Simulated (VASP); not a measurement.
# LaP2Ru2 (I4/mmm) in VASP: single point with PBEsol

Aim: the single point of LaP2Ru2 with PBEsol.

Everything below comes from runs of VASP 6.6.1. Logs are shortened: lines on timing, memory, paths and dates and some standing lists are left out, and cuts for length are marked.

## (1) The cell of the first run

The structure is tetragonal, space group I4/mmm (No. 139). The conventional cell has a = 4.014 Å, b = 4.014 Å, c = 10.593 Å, α = 90.00°, β = 90.00°, γ = 90.00°. La (site symmetry 4/mmm) has 10 P at 3.21 to 3.81 Å and 8 Ru at 3.32 Å and 4 La at 4.01 Å within 4.2 Å. P (site symmetry 4mm) has 4 Ru at 2.32 Å and 1 P at 2.98 Å and 4 La at 3.21 Å within 3.3 Å. Within 3.1 Å of Ru (site symmetry -4m2) lie 4 P at 2.32 Å and 4 Ru at 2.84 Å.

## (2) Single point, PBEsol

Input file POSCAR:

```
LaP2Ru2
1.0
   -2.0070131171      2.0070131171      5.2966498771
    2.0070131171     -2.0070131171      5.2966498771
    2.0070131171      2.0070131171     -5.2966498771
La P Ru
1 2 2
Direct
    0.0000000000      0.0000000000      0.0000000000
    0.6407309040      0.6407309040      0.0000000000
    0.3592690960      0.3592690960      0.0000000000
    0.7500000000      0.2500000000      0.5000000000
    0.2500000000      0.7500000000      0.5000000000
```

Input file INCAR.step1:

```
  ALGO = Normal
  EDIFF = 1E-6
  ENCUT = 400
  GGA = PS
  GGA_COMPAT = False
  ISIF = 2
  ISMEAR = 0
  LASPH = True
  LCHARG = True
  LMAXMIX = 6
  LORBIT = 11
  LREAL = False
  LWAVE = False
  NBANDS = 32
  NEDOS = 2001
  NELM = 200
  PREC = Accurate
  SIGMA = 0.1
```

Input file KPOINTS.step1:

```
k-points
0
Gamma
  12 12 12
```

Input file INCAR.step2:

```
  ALGO = Normal
  EDIFF = 1E-6
  ENCUT = 400
  GGA = PS
  GGA_COMPAT = False
  ICHARG = 11
  ISIF = 2
  ISMEAR = -5
  LASPH = True
  LCHARG = False
  LMAXMIX = 6
  LORBIT = 11
  LREAL = False
  LWAVE = False
  NEDOS = 1001
  NELM = 200
  PREC = Accurate
  SIGMA = 0.1
```

Input file KPOINTS.step2:

```
k-points
0
Gamma
  18 18 18
```

Potentials or basis: VASP PAW PBE potentials, release 64 (La, P, Ru_pv).

Command:

```console
cat potpaw_PBE.64/La/POTCAR potpaw_PBE.64/P/POTCAR potpaw_PBE.64/Ru_pv/POTCAR > POTCAR
cp INCAR.step1 INCAR
cp KPOINTS.step1 KPOINTS
mpirun -np 1 vasp_std > vasp.out
cp INCAR.step2 INCAR
cp KPOINTS.step2 KPOINTS
mpirun -np 1 vasp_std > vasp.out
```

OUTCAR:

```text
EDIFF = 1E-6
   ENCUT = 400
   GGA = PS
   ICHARG = 11
   ISIF = 2
   ISMEAR = -5
   LASPH = True
   LORBIT = 11
   LREAL = False
   NELM = 200
   PREC = Accurate

 ion  position               nearest neighbor table
   1  0.000  0.000  0.000-   2 3.21   2 3.21   2 3.21   3 3.21   2 3.21   3 3.21   3 3.21   3 3.21
                             5 3.32   4 3.32   5 3.32   4 3.32   4 3.32   4 3.32   5 3.32   5 3.32
   2  0.641  0.641  0.000-   5 2.32   4 2.32   4 2.32   5 2.32   1 3.21   1 3.21   1 3.21   1 3.21

   3  0.359  0.359  0.000-   4 2.32   5 2.32   5 2.32   4 2.32   1 3.21   1 3.21   1 3.21   1 3.21

   4  0.750  0.250  0.500-   3 2.32   2 2.32   3 2.32   2 2.32   5 2.84   5 2.84   5 2.84   5 2.84
                             1 3.32   1 3.32   1 3.32   1 3.32
   5  0.250  0.750  0.500-   3 2.32   2 2.32   3 2.32   2 2.32   4 2.84   4 2.84   4 2.84   4 2.84
                             1 3.32   1 3.32   1 3.32   1 3.32

  LATTYP: Found a body centered tetragonal cell.
 ALAT       =     4.0140262342
 C/A-ratio  =     2.6390708820

  Lattice vectors:

 A1 = (  -2.0070131171,   2.0070131171,   5.2966498771)
 A2 = (   2.0070131171,  -2.0070131171,   5.2966498771)
 A3 = (   2.0070131171,   2.0070131171,  -5.2966498771)

Analysis of symmetry for initial positions (statically):
=====================================================================
 Subroutine PRICEL returns:
 Original cell was already a primitive cell.

 Routine SETGRP: Setting up the symmetry group for a
 body centered tetragonal supercell.

 Subroutine GETGRP returns: Found 16 space group operations
 (whereof 16 operations were pure point group operations)
 out of a pool of 16 trial point group operations.

The static configuration has the point symmetry D_4h.

Analysis of symmetry for dynamics (positions and initial velocities):
=====================================================================
 Subroutine PRICEL returns:
 Original cell was already a primitive cell.

 Routine SETGRP: Setting up the symmetry group for a
 body centered tetragonal supercell.

 Subroutine GETGRP returns: Found 16 space group operations
 (whereof 16 operations were pure point group operations)
 out of a pool of 16 trial point group operations.

The dynamic configuration has the point symmetry D_4h.

 Subroutine INISYM returns: Found 16 space group operations
 (whereof 16 operations are pure point group operations),
 and found     1 'primitive' translations

----------------------------------------------------------------------------------------

                                     Primitive cell

  volume of cell :      85.3418

  direct lattice vectors                    reciprocal lattice vectors
    -2.007013117  2.007013117  5.296649877     0.000000000  0.249126424  0.094399292
     2.007013117 -2.007013117  5.296649877     0.249126424  0.000000000  0.094399292
     2.007013117  2.007013117 -5.296649877     0.249126424  0.249126424  0.000000000

  length of vectors
     6.009218188  6.009218188  6.009218188     0.266411714  0.266411714  0.352317967

  position of ions in fractional coordinates (direct lattice)
     0.000000000  0.000000000  0.000000000
     0.640730904  0.640730904  0.000000000
     0.359269096  0.359269096  0.000000000
     0.750000000  0.250000000  0.500000000
     0.250000000  0.750000000  0.500000000

  ion indices of the primitive-cell ions
   primitive index   ion index
                 1           1
                 2           2
                 3           3
                 4           4
                 5           5

----------------------------------------------------------------------------------------

 KPOINTS: k-points

Automatic generation of k-mesh.
 Grid dimensions read from file:
 generate k-points for:   18   18   18

 Generating k-lattice:

  Cartesian coordinates                     Fractional coordinates (reciprocal lattice)
     0.000000000  0.013840357  0.005244405     0.055555556 -0.000000000  0.000000000
     0.013840357  0.000000000  0.005244405    -0.000000000  0.055555556  0.000000000
     0.013840357  0.013840357  0.000000000     0.000000000  0.000000000  0.055555556

  Length of vectors
     0.014800651  0.014800651  0.019573220

  Shift w.r.t. Gamma in fractional coordinates (k-lattice)
     0.000000000  0.000000000  0.000000000

 TETIRR: Found   7414 inequivalent tetrahedra from    34992

 Subroutine IBZKPT returns following result:
 ===========================================

 Found    480 irreducible k-points:

 Following reciprocal coordinates:
            Coordinates               Weight
  0.000000  0.000000  0.000000      1.000000
  0.055556  0.000000 -0.000000      8.000000
  0.111111  0.000000 -0.000000      8.000000
  0.166667  0.000000  0.000000      8.000000
  0.222222  0.000000  0.000000      8.000000
  0.277778  0.000000  0.000000      8.000000
[... 16 lines left out ...]
 -0.277778  0.055556  0.000000     16.000000
 -0.222222  0.055556  0.000000     16.000000
 [... further k-points ...]
   k-points           NKPTS =    480   k-points in BZ     NKDIM =    480   number of bands    NBANDS=     29
   number of dos      NEDOS =   1001   number of ions     NIONS =      5
   total plane-waves  NPLWV =  64000
   dimension x,y,z NGX =    40 NGY =   40 NGZ =   40
   dimension x,y,z NGXF=    80 NGYF=   80 NGZF=   80
   ions per type =               1   2   2
   NGX,Y,Z   is equivalent  to a cutoff of  11.07, 11.07, 11.07 a.u.
   NGXF,Y,Z  is equivalent  to a cutoff of  22.13, 22.13, 22.13 a.u.
 SYSTEM =  unknown system
   PREC   = accura    normal or accurate (medium, high low for compatibility)
   ISTART =      0    job   : 0-new  1-cont  2-samecut
   ICHARG =     11    charge: 1-file 2-atom 10-const
   ISPIN  =      1    spin polarized calculation?
   LNONCOLLINEAR =      F non collinear calculations
   LSORBIT =      F    spin-orbit coupling
   LASPH  =      T    aspherical Exc in radial PAW
   ENCUT  =  400.0 eV  29.40 Ry    5.42 a.u.   9.80  9.80  9.80*2*pi/ulx,y,z
   NELM   =    200;   NELMIN=  2; NELMDL=  0     # of ELM steps
   EDIFF  = 0.1E-05   stopping-criterion for ELM
   LREAL  =      F    real-space projection
   EDIFFG = 0.1E-04   stopping-criterion for IOM
   NSW    =      0    number of steps for IOM
   IBRION =     -1    ionic relax: 0-MD 1-quasi-New 2-CG
   NFREE  =      0    steps in history (QN), initial steepest desc. (CG)
   ISIF   =      2    stress and relaxation
   ISYM   =      2    0-nonsym 1-usesym 2-fastsym
   POTIM  = 0.5000    time-step for ionic-motion
   TEBEG  =    0.0;   TEEND  =   0.0 temperature during run
   PSTRESS=    0.0 pullay stress
   NELECT =      49.0000    total number of electrons
   NUPDOWN=      -1.0000    fix difference up-down
   EMIN   =  10.00;   EMAX   =-10.00  energy-range for DOS
   EFERMI =   0.00;   METHOD = LEGACY
   ISMEAR =    -5;   SIGMA  =   0.10  broadening in eV -4-tet -1-fermi 0-gaus
   EFERMI_NEDOS =   21; number of points for ismear=-14 and -15
   IALGO  =     38    algorithm
   IMIX   =      4    mixing-type and parameters
     AMIX     =   0.40;   BMIX     =  1.00
     AMIX_MAG =   1.60;   BMIX_MAG =  1.00
  volume/ion in A,a.u.               =      17.07       115.18
  Fermi-wavevector in a.u.,A,eV,Ry     =   1.360670  2.571294 25.190155  1.851424
  Thomas-Fermi vector in A             =   2.487313
   LORBIT       =     11    0 simple, 1 ext, 2 COOP (PROOUT), +10 PAW based schemes
   GGA     = PS    functional components
   LHFCALC =     F    Hartree Fock is set to
   AEXX    =    0.0000 exact exchange contribution
   IVDW    =     0    specifies the selected vdW correction
   LEPSILON=     F    determine dielectric tensor
   LRPA    =     F    only Hartree local field effects (RPA)
 non-spin polarized calculation
 Fermi weights with tetrahedron method with Bloechl corrections
  energy-cutoff  :      400.00
  volume of cell :       85.34
 maximum number of plane-waves:      1581

 number of electron      48.9999998 magnetization

 Free energy of the ion-electron system (eV)
  ---------------------------------------------------
  ext. energy  EPLUGINS =         0.00000000
  ---------------------------------------------------
  free energy    TOTEN  =       -42.64751255 eV

  energy without entropy =      -42.64751255  energy(sigma->0) =      -42.64751255

 E-fermi :  10.8722     XC(G=0): -12.0109

 val. band max:       10.8756602341   @ k =   0.2778   0.1111   0.1111
 cond. band min:      10.8575640069   @ k =   0.2778   0.2778   0.1111
 fundamental gap:     -0.0180962271
 Fermi energy:        10.8721821734

 k-point     1 :       0.0000    0.0000    0.0000
  band No.  band energies     occupation
      1     -32.1076      2.00000
      2     -32.1076      2.00000
      3     -31.7934      2.00000
      4     -31.7923      2.00000
      5     -31.7923      2.00000
      6     -31.7113      2.00000
[... 21 lines left out ...]
     28      12.3935      0.00000
     29      13.2017      0.00000

 k-point     2 :       0.0556    0.0000   -0.0000
  band No.  band energies     occupation
      1     -32.1054      2.00000
      2     -32.1052      2.00000
      3     -31.7950      2.00000
      4     -31.7948      2.00000
      5     -31.7928      2.00000
      6     -31.7118      2.00000
[... 21 lines left out ...]
     28      12.3721      0.00000
     29      13.2040      0.00000

 k-point     3 :       0.1111    0.0000   -0.0000
  band No.  band energies     occupation
      1     -32.0992      2.00000
      2     -32.0980      2.00000
      3     -31.8032      2.00000
      4     -31.8020      2.00000
      5     -31.7909      2.00000
      6     -31.7134      2.00000
[... 638 lines left out ...]
      5     -31.7776      2.00000
      6     -31.7253      2.00000
[... 21 lines left out ...]
     28      12.6206      0.00000
     29      13.3107      0.00000

 k-point    24 :      -0.2222    0.0556    0.0000
  band No.  band energies     occupation
      1     -32.0935      2.00000
      2     -32.0492      2.00000
      3     -31.8566      2.00000
      4     -31.8109      2.00000
      5     -31.7828      2.00000
      6     -31.7206      2.00000
[... 21 lines left out ...]
     28      12.5242      0.00000
     29      13.2721      0.00000

 [... further k-points ...]

------------------------ aborting loop because EDIFF is reached ----------------------------------------

  FORCE on cell =-STRESS in cart. coord.  units (eV):
  Direction    XX          YY          ZZ          XY          YZ          ZX
  --------------------------------------------------------------------------------------
  -------------------------------------------------------------------------------------
  Total       -0.1361523     -0.1361523     -0.1636148      0.0000000     -0.0000000      0.0000000
  in kB       -2.5560767     -2.5560767     -3.0716479      0.0000000     -0.0000000      0.0000000
  external PRESSURE =      -2.7279338 kB  Pullay stress =       0.0000000 kB

 VOLUME and BASIS-vectors are now :
 -----------------------------------------------------------------------------
  energy-cutoff  :      400.00
  volume of cell :       85.34
      direct lattice vectors                 reciprocal lattice vectors
    -2.007013117  2.007013117  5.296649877     0.000000000  0.249126424  0.094399292
     2.007013117 -2.007013117  5.296649877     0.249126424  0.000000000  0.094399292
     2.007013117  2.007013117 -5.296649877     0.249126424  0.249126424  0.000000000

 POSITION                                       TOTAL-FORCE (eV/Angst)
 -----------------------------------------------------------------------------------
      0.00000      0.00000      0.00000        -0.000000     -0.000000      0.000000
      0.00000      0.00000      6.78745         0.000000      0.000000     -0.003216
      0.00000      0.00000      3.80585         0.000000      0.000000      0.003216
     -0.00000      2.00701      2.64832        -0.000000     -0.000000      0.000000
      2.00701     -0.00000      2.64832        -0.000000     -0.000000      0.000000
 -----------------------------------------------------------------------------------
    total drift:                                0.000000     -0.000000     -0.000000

  FREE ENERGIE OF THE ION-ELECTRON SYSTEM (eV)
  ---------------------------------------------------
  free  energy   TOTEN  =       -42.6475125520 eV

  energy  without entropy=      -42.6475125520  energy(sigma->0) =      -42.64751255

 total charge

# of ion       s       p       d       f       tot
--------------------------------------------------
    1        2.027   5.636   0.731   0.164   8.557
    2        1.018   1.433   0.000   0.000   2.452
    3        1.018   1.433   0.000   0.000   2.452
    4        0.347   6.317   6.237   0.000  12.900
    5        0.347   6.317   6.237   0.000  12.900
--------------------------------------------------
tot          4.757  21.136  13.205   0.164  39.261
```

It took 73 min on 1 thread of Intel Xeon 8259CL, shared host; peak memory 0.93 GiB.

Results:

```
Valence electrons inside the program's atomic spheres : La 8.56; P 2.45; Ru 12.90
```

Caveat: the PAW data sets were made with another functional, which shifts forces and pressure a little; spin-orbit coupling is left out, which moves the levels of the heavy elements; tetrahedron occupations give inexact forces and stress in metals.
